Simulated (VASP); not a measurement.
## CuTe: the relaxed cell at several levels of theory

Aim: relax CuTe at several levels of theory and compare the cells. The starting structure is a measured crystal structure from the Crystallography Open Database. The first relaxation on each setting starts from this cell expanded by 3 % in volume.

Program: VASP 6.6.1. Level of theory: Kohn-Sham DFT with plane waves and PAW; PBEsol, LDA, PBE, PBEsol + D3(BJ), r2SCAN and PBEsol+U (Cu d 7 eV). Results are calculated unless marked as measured.

## 1. Set-up

The structure is orthorhombic, space group Pmmn (No. 59). The conventional cell has a = 3.155 Å, b = 4.092 Å, c = 6.956 Å, α = 90.00°, β = 90.00°, γ = 90.00°. Te has 4 Cu at 2.60 to 2.76 Å and 2 Te at 3.15 Å nearest. Nearest to Cu lie 4 Te at 2.60 to 2.76 Å and 4 Cu at 2.67 Å. Farther neighbours and most contacts between anions are not listed.

As a file:

```
Te Cu
1.0
     3.15500    0.00000    0.00000
     0.00000    4.09200    0.00000
     0.00000    0.00000    6.95600
Te Cu
2 2
Direct
  0.50000 0.50000 0.77870
  0.00000 0.00000 0.22130
  0.50000 0.00000 0.54730
  0.00000 0.50000 0.45270
```

## 2. Relaxation with PBEsol

PBEsol restores the gradient expansion of exchange and is tuned for the cells of solids. This run starts from the cell of an earlier relaxation, which isn't shown; the restart sets up the plane waves anew.

INCAR reads:

```
SYSTEM = CuTe
PREC = Accurate
ENCUT = 450
EDIFF = 1E-06
NELM = 100
ISMEAR = 0
SIGMA = 0.05
LREAL = .FALSE.
ALGO = Normal
GGA = PS
NBANDS = 25
ISPIN = 2
MAGMOM = 0 0 0.6 -0.6
LASPH = .TRUE.
LMAXMIX = 4
LORBIT = 11
LWAVE = .FALSE.
LCHARG = .FALSE.
KPAR = 8
IBRION = 2
NSW = 50
ISIF = 3
EDIFFG = -0.006
```

POSCAR reads:

```
CuTe
1.0
    3.2099279926      0.0000000000      0.0000000000
    0.0000000000      3.9350669203      0.0000000000
    0.0000000000      0.0000000000      6.9575333023
Te Cu
2 2
Direct
    0.5000000000      0.5000000000      0.7756738539
    0.0000000000      0.0000000000      0.2243261461
    0.5000000000      0.0000000000      0.5355558333
    0.0000000000      0.5000000000      0.4644441667
```

KPOINTS reads:

```
Automatic mesh
0
Gamma
10 8 6
0 0 0
```

Potentials, in the order of the species: Te and Cu (PBE family, release 64).

On the command line:

```console
mpirun -np 8 vasp_std
```

The program printed:

```text
[banner, memory and clock lines left out]
running    8 mpi-ranks, on    1 nodes
 distrk:  each k-point on    1 cores,    8 groups
 distr:  one band on    1 cores,    1 groups

 POSCAR found type information on POSCAR TeCu
 POSCAR found :  2 types and       4 ions
|                                                                             |
|           W    W    AA    RRRRR   N    N  II  N    N   GGGG   !!!           |
|           W    W   A  A   R    R  NN   N  II  NN   N  G    G  !!!           |
|           W    W  A    A  R    R  N N  N  II  N N  N  G       !!!           |
|           W WW W  AAAAAA  RRRRR   N  N N  II  N  N N  G  GGG   !            |
|           WW  WW  A    A  R   R   N   NN  II  N   NN  G    G                |
|           W    W  A    A  R    R  N    N  II  N    N   GGGG   !!!           |
|                                                                             |
|     For optimal performance we recommend to set                             |
|       NCORE = 2 up to number-of-cores-per-socket                            |
|     NCORE specifies how many cores store one orbital (NPAR=cpu/NCORE).      |
|     This setting can greatly improve the performance of VASP for DFT.       |
|     The default, NCORE=1 might be grossly inefficient on modern             |
|     multi-core architectures or massively parallel machines. Do your        |
|     Unfortunately you need to use the default for GW and RPA                |
|     calculations (for HF NCORE is supported but not extensively tested      |
|     yet).                                                                   |
|                                                                             |

|                                                                             |
|               ----> ADVICE to this user running VASP <----                  |
|                                                                             |
|     You enforced a specific xc type in the INCAR file but a different       |
|     [... a line on the potential file left out ...]
|     I HOPE YOU KNOW WHAT YOU ARE DOING!                                     |
|                                                                             |

 LDA part: xc-table for (Slater+PW92), standard interpolation
 POSCAR, INCAR and KPOINTS ok, starting setup
 FFT: planning ... GRIDC
 FFT: planning ... GRID_SOFT
 FFT: planning ... GRID
 WAVECAR not read
 entering main loop
       N       E                     dE             d eps       ncg     rms          rms(c)
DAV:   1     0.223681999753E+03    0.22368E+03   -0.12955E+04 12000   0.140E+03
DAV:   2    -0.121296694203E+01   -0.22489E+03   -0.21288E+03 12053   0.292E+02
DAV:   3    -0.171809875889E+02   -0.15968E+02   -0.15344E+02 15500   0.101E+02
DAV:   4    -0.178033464875E+02   -0.62236E+00   -0.62045E+00 16604   0.174E+01
DAV:   5    -0.178219763368E+02   -0.18630E-01   -0.18627E-01 18035   0.307E+00    0.174E+01
DAV:   6    -0.186791694315E+02   -0.85719E+00   -0.32958E+01 14643   0.152E+02    0.122E+01
DAV:   7    -0.158707348072E+02    0.28084E+01   -0.91299E+00 15255   0.849E+01    0.382E+00
DAV:   8    -0.159272179052E+02   -0.56483E-01   -0.11843E+00 19142   0.206E+01    0.238E+00
DAV:   9    -0.158789575476E+02    0.48260E-01   -0.32621E-01 16744   0.147E+01    0.158E+00
DAV:  10    -0.158852983333E+02   -0.63408E-02   -0.43176E-02 15100   0.618E+00    0.114E+00
DAV:  11    -0.158838091115E+02    0.14892E-02   -0.38986E-03 18549   0.698E-01    0.714E-01
DAV:  12    -0.158786147524E+02    0.51944E-02   -0.17518E-02 15734   0.412E+00    0.400E-01
DAV:  13    -0.158788305079E+02   -0.21576E-03   -0.31702E-03 17864   0.525E-01    0.230E-01
DAV:  14    -0.158788455148E+02   -0.15007E-04   -0.37488E-05 16856   0.550E-02    0.244E-01
DAV:  15    -0.158788024456E+02    0.43069E-04   -0.46852E-05 12619   0.345E-02    0.717E-02
DAV:  16    -0.158788038287E+02   -0.13832E-05   -0.10520E-04 18169   0.147E-01    0.153E-01
DAV:  17    -0.158787960133E+02    0.78154E-05   -0.15341E-05 17426   0.302E-02    0.108E-01
DAV:  18    -0.158787922787E+02    0.37347E-05   -0.17602E-06 11642   0.193E-02    0.751E-02
DAV:  19    -0.158787897109E+02    0.25678E-05   -0.76397E-06 12576   0.120E-02    0.556E-03
DAV:  20    -0.158787898202E+02   -0.10932E-06   -0.25942E-07  6383   0.517E-03
   1 F= -.15878790E+02 E0= -.15877531E+02  d E =-.158788E+02  mag=    -0.0000
 curvature:   0.00 expect dE= 0.000E+00 dE for cont linesearch  0.000E+00
 trial: gam= 0.00000 g(F)=  0.204E-05 g(S)=  0.123E-04 ort = 0.000E+00 (trialstep = 0.100E+01)
 search vector abs. value=  0.143E-04
 reached required accuracy - stopping structural energy minimisation
```

Wall time 48 s (8 MPI ranks of Intel Xeon Platinum 8488C (Sapphire Rapids), shared host); peak memory 3.7 GiB.

The logs omit lines about the potential files and the build; timing stands in the text.

From OUTCAR (step 2):

```text
ion  position               nearest neighbor table
   1  0.500  0.500  0.776-   3 2.58   3 2.58   4 2.70   4 2.70
   2  0.000  0.000  0.224-   4 2.58   4 2.58   3 2.70   3 2.70
   3  0.500  0.000  0.536-   1 2.58   1 2.58   4 2.59   4 2.59   4 2.59   4 2.59   2 2.70   2 2.70

  LATTYP: Found a simple orthorhombic cell.
 ALAT       =     3.2099279926
 B/A-ratio  =     1.2259050450
 C/A-ratio  =     2.1675044793

 Subroutine GETGRP returns: Found  8 space group operations
 (whereof  4 operations were pure point group operations)

The static configuration has the point symmetry C_2v.
 The point group associated with its full space group is D_2h.

 Found    120 irreducible k-points:

   k-points           NKPTS =    120   k-points in BZ     NKDIM =    120   number of bands    NBANDS=     25

   dimension x,y,z NGX =    24 NGY =   28 NGZ =   48
   dimension x,y,z NGXF=    48 NGYF=   56 NGZF=   96

   ENCUT  =  450.0 eV  33.07 Ry    5.75 a.u.   5.55  6.81 12.03*2*pi/ulx,y,z

   NELECT =      34.0000    total number of electrons

 k-points in reciprocal lattice and weights: Automatic mesh
   0.00000000  0.00000000  0.00000000       0.002
   0.10000000  0.00000000  0.00000000       0.004
   0.20000000  0.00000000  0.00000000       0.004
   0.30000000  0.00000000  0.00000000       0.004
   0.40000000  0.00000000  0.00000000       0.004
   0.50000000  0.00000000  0.00000000       0.002
   0.00000000  0.12500000  0.00000000       0.004
   0.10000000  0.12500000  0.00000000       0.008
   0.20000000  0.12500000  0.00000000       0.008
[...]
0.40000000  0.50000000  0.50000000       0.004
   0.50000000  0.50000000  0.50000000       0.002

 average (electrostatic) potential at core
       1 -87.8753       2 -87.8753       3 -64.5299       4 -64.5299

 E-fermi :   6.6047

 spin component 1
 k-point     1 :       0.0000    0.0000    0.0000
  band No.  band energies     occupation
    ...
     11       3.9695      1.00000
     12       4.3070      1.00000
     13       4.5543      1.00000
     14       4.7928      1.00000
     15       5.6482      1.00000
     16       7.1151      0.00000
     17       7.9459      0.00000
     18       8.5439      0.00000
     19       9.5586      0.00000
     20       9.6220      0.00000
    ...

 k-point     2 :       0.1000    0.0000    0.0000
  band No.  band energies     occupation
    ...
     11       3.9413      1.00000
     12       4.2816      1.00000
     13       4.3220      1.00000
     14       5.0972      1.00000
     15       5.7741      1.00000
     16       6.9208      0.00000
     17       7.1740      0.00000
     18       8.1987      0.00000
     19       8.8440      0.00000
     20       9.7165      0.00000
    ...

 k-point     3 :       0.2000    0.0000    0.0000
  band No.  band energies     occupation
    ...
     13       4.3500      1.00000
     14       5.2277      1.00000
     15       5.5631      1.00000
     16       6.1540      1.00000
     17       6.4533      0.99999
     18       7.3305      0.00000
     19       9.0928      0.00000
     20       9.9752      0.00000
     21      11.3591      0.00000
     22      11.4187      0.00000
    ...

 k-point     4 :       0.3000    0.0000    0.0000
  band No.  band energies     occupation
    ...
     13       4.3607      1.00000
     14       4.3945      1.00000
     15       5.1164      1.00000
     16       6.1315      1.00000
     17       6.3496      1.00000
     18       7.5087      0.00000
     19       9.6149      0.00000
     20       9.7541      0.00000
     21      10.5913      0.00000
     22      12.2647      0.00000
    ...

 k-point     5 :       0.4000    0.0000    0.0000
  band No.  band energies     occupation
    ...
     12       3.9072      1.00000
     13       4.1684      1.00000
     14       4.2753      1.00000
     15       4.7065      1.00000
     16       5.8868      1.00000
     17       6.7570      0.00001
     18       7.5522      0.00000
     19       9.5008      0.00000
     20      10.1477      0.00000
     21      11.2697      0.00000
    ...

 k-point     6 :       0.5000    0.0000    0.0000
  band No.  band energies     occupation
    ...
     12       3.9475      1.00000
     13       4.1362      1.00000
     14       4.1362      1.00000
     15       5.0924      1.00000
     16       5.0924      1.00000
     17       7.2935      0.00000
     18       7.2935      0.00000
     19      10.0250      0.00000
     20      10.0250      0.00000
     21      12.0505      0.00000
    ...

  Total        0.0179424     -0.0190281      0.0183363      0.0000000      0.0000000      0.0000000
  in kB        0.3271053     -0.3468995      0.3342868      0.0000000      0.0000000      0.0000000
  external PRESSURE =       0.1048308 kB  Pullay stress =       0.0000000 kB

  energy-cutoff  :      450.00
  volume of cell :       87.88
      direct lattice vectors                 reciprocal lattice vectors
     3.209927993  0.000000000  0.000000000     0.311533468  0.000000000  0.000000000
     0.000000000  3.935066920  0.000000000     0.000000000  0.254125284  0.000000000
     0.000000000  0.000000000  6.957533302     0.000000000  0.000000000  0.143729100

 POSITION                                       TOTAL-FORCE (eV/Angst)
 -----------------------------------------------------------------------------------
      1.60496      1.96753      5.39678         0.000000      0.000000     -0.004582
      0.00000      0.00000      1.56076         0.000000      0.000000      0.004582
      1.60496      0.00000      3.72615         0.000000      0.000000      0.000354
      0.00000      1.96753      3.23139         0.000000      0.000000     -0.000354
 -----------------------------------------------------------------------------------
    total drift:                                0.000000      0.000000      0.000000

  FREE ENERGIE OF THE ION-ELECTRON SYSTEM (eV)
  ---------------------------------------------------
  free  energy   TOTEN  =       -15.8787898202 eV

  energy  without entropy=      -15.8762730371  energy(sigma->0) =      -15.87753143

 reached required accuracy - stopping structural energy minimisation

 total charge
# of ion       s       p       d       tot
------------------------------------------
    1        1.402   1.881   0.058   3.341
    2        1.402   1.881   0.058   3.341
    3        0.410   0.388   9.212  10.010
    4        0.410   0.388   9.212  10.010
--------------------------------------------------
tot          3.623   4.539  18.542  26.703

 magnetization (x)
# of ion       s       p       d       tot
------------------------------------------
    1       -0.000   0.000  -0.000   0.000
    2        0.000  -0.000   0.000  -0.000
    3       -0.000  -0.000   0.000   0.000
    4        0.000   0.000  -0.000  -0.000
--------------------------------------------------
tot          0.000   0.000   0.000   0.000

[... 1 further part left out ...]
```

The moments of the start collapse, so the state is non-magnetic; other starts or orders were not tried. The PAW data sets were made with PBE, which is usual practice but a small mismatch for other functionals. The run keeps the 8 symmetry operations of its start, so it cannot find a distortion of lower symmetry.

With PBEsol the relaxed cell holds 21.971 Å³ an atom, -2.14 % against the measured cell, with a = 3.210 Å, b = 3.935 Å and c = 6.958 Å.

## 3. Relaxation with LDA

LDA, the lowest rung, knows the local density alone. This run starts from the cell of an earlier relaxation, which isn't shown; the restart sets up the plane waves anew.

Edit INCAR of step 2 so:

```diff
@@ -9,3 +9,3 @@
 ALGO = Normal
-GGA = PS
+GGA = CA
 NBANDS = 25
```

POSCAR reads:

```
CuTe
1.0
    3.1929456707      0.0000000000      0.0000000000
    0.0000000000      3.8791871607      0.0000000000
    0.0000000000      0.0000000000      6.8614789236
Te Cu
2 2
Direct
    0.5000000000      0.5000000000      0.7771779862
    0.0000000000      0.0000000000      0.2228220138
    0.5000000000      0.0000000000      0.5337846191
    0.0000000000      0.5000000000      0.4662153809
```

KPOINTS is that of step 2.

Potentials, in the order of the species: Te and Cu (LDA family, release 64).

On the command line:

```console
mpirun -np 8 vasp_std
```

The program printed:

```text
[banner, memory and clock lines left out]
running    8 mpi-ranks, on    1 nodes
[...]
[... a notice as in an earlier step ...]

 LDA part: xc-table for (Slater(with rela. corr.)+CA(PZ))
 , standard interpolation
 POSCAR, INCAR and KPOINTS ok, starting setup
[...]
entering main loop
       N       E                     dE             d eps       ncg     rms          rms(c)
DAV:   1     0.226328529161E+03    0.22633E+03   -0.12986E+04 12000   0.143E+03
DAV:   2    -0.148068293718E+01   -0.22781E+03   -0.21603E+03 12069   0.297E+02
DAV:   3    -0.182720665467E+02   -0.16791E+02   -0.16145E+02 15695   0.105E+02
DAV:   4    -0.189308910842E+02   -0.65882E+00   -0.65714E+00 16856   0.181E+01
[...]
DAV:  16    -0.171920366124E+02    0.12054E-04   -0.66913E-05 18062   0.124E-01    0.778E-02
DAV:  17    -0.171920352410E+02    0.13714E-05   -0.79375E-06 16220   0.202E-02    0.616E-02
DAV:  18    -0.171920346781E+02    0.56286E-06   -0.18381E-07  7096   0.426E-03
[...]
DAV:   2    -0.171921359537E+02    0.47366E-04   -0.16070E-03 14868   0.123E+00    0.735E-02
DAV:   3    -0.171920272304E+02    0.10872E-03   -0.40368E-04 14816   0.656E-01    0.245E-02
DAV:   4    -0.171920209122E+02    0.63182E-05   -0.25687E-05 17870   0.494E-02    0.786E-03
DAV:   5    -0.171920202192E+02    0.69293E-06   -0.20800E-06 10620   0.509E-02
   2 F= -.17192020E+02 E0= -.17190868E+02  d E =0.144589E-04  mag=    -0.0000
 trial-energy change:    0.000014  1 .order    0.000016   -0.000015    0.000048
 step:   0.2410(harm=  0.2410)  dis= 0.00004  next Energy=   -17.192037 (dE=-0.184E-05)
[...]
N       E                     dE             d eps       ncg     rms          rms(c)
DAV:   1    -0.171921281445E+02   -0.10723E-03   -0.16869E-03 14419   0.798E-01    0.814E-02
DAV:   2    -0.171921002442E+02    0.27900E-04   -0.94220E-04 14839   0.936E-01    0.519E-02
DAV:   3    -0.171920363469E+02    0.63897E-04   -0.24063E-04 14765   0.507E-01    0.159E-02
DAV:   4    -0.171920326610E+02    0.36859E-05   -0.15145E-05 17578   0.360E-02    0.689E-03
DAV:   5    -0.171920320879E+02    0.57310E-06   -0.12462E-06  7035   0.411E-02
   3 F= -.17192032E+02 E0= -.17190871E+02  d E =0.259022E-05  mag=     0.0000
[...]
reached required accuracy - stopping structural energy minimisation
```

It took 59 s on 8 MPI ranks; peak memory 3.4 GiB; 7.7 min of CPU time.

From OUTCAR (step 3):

```text
  Total        0.0145125     -0.0061615      0.0055987      0.0000000      0.0000000      0.0000000
  in kB        0.2735559     -0.1161428      0.1055341      0.0000000      0.0000000      0.0000000
  external PRESSURE =       0.0876491 kB  Pullay stress =       0.0000000 kB

 POSITION                                       TOTAL-FORCE (eV/Angst)
 -----------------------------------------------------------------------------------
      1.59661      1.93958      5.33288         0.000000      0.000000      0.000383
      0.00000      0.00000      1.52895         0.000000      0.000000     -0.000383
      1.59661      0.00000      3.66277         0.000000      0.000000      0.003139
      0.00000      1.93958      3.19905         0.000000      0.000000     -0.003139
 -----------------------------------------------------------------------------------
    total drift:                                0.000000      0.000000      0.000000

  FREE ENERGIE OF THE ION-ELECTRON SYSTEM (eV)
  ---------------------------------------------------
  free  energy   TOTEN  =       -17.1920320879 eV

  energy  without entropy=      -17.1897095165  energy(sigma->0) =      -17.19087080

 magnetization (x)
# of ion       s       p       d       tot
------------------------------------------
    1        0.000   0.000  -0.000   0.000
    2       -0.000  -0.000   0.000  -0.000
    3        0.000   0.000   0.000   0.000
    4       -0.000  -0.000  -0.000  -0.000
--------------------------------------------------
tot          0.000   0.000   0.000   0.000

[... 2 parts as in an earlier step ...]

[... 2 further parts left out ...]
[key lines of the parts left out:]
E-fermi :   7.0012
```

With LDA the relaxed cell holds 21.249 Å³ an atom, -5.35 % against the measured cell, with a = 3.193 Å, b = 3.879 Å and c = 6.862 Å. That is -3.28 % from PBEsol.

(Continued in part 2 of 2.)

[Lines on the potential files, build, host, timing and source positions are cut from VASP's logs without a mark.]

[Logs are printed without paths, hosts, clocks, repeated set-up lines and the standing remarks that a program may print on its own settings, such as how far it seeks lower states.]

[Hosts, paths, dates, database ids (printed as entryN), source tags and the programs' standing remarks are cut or masked in the printed files.]
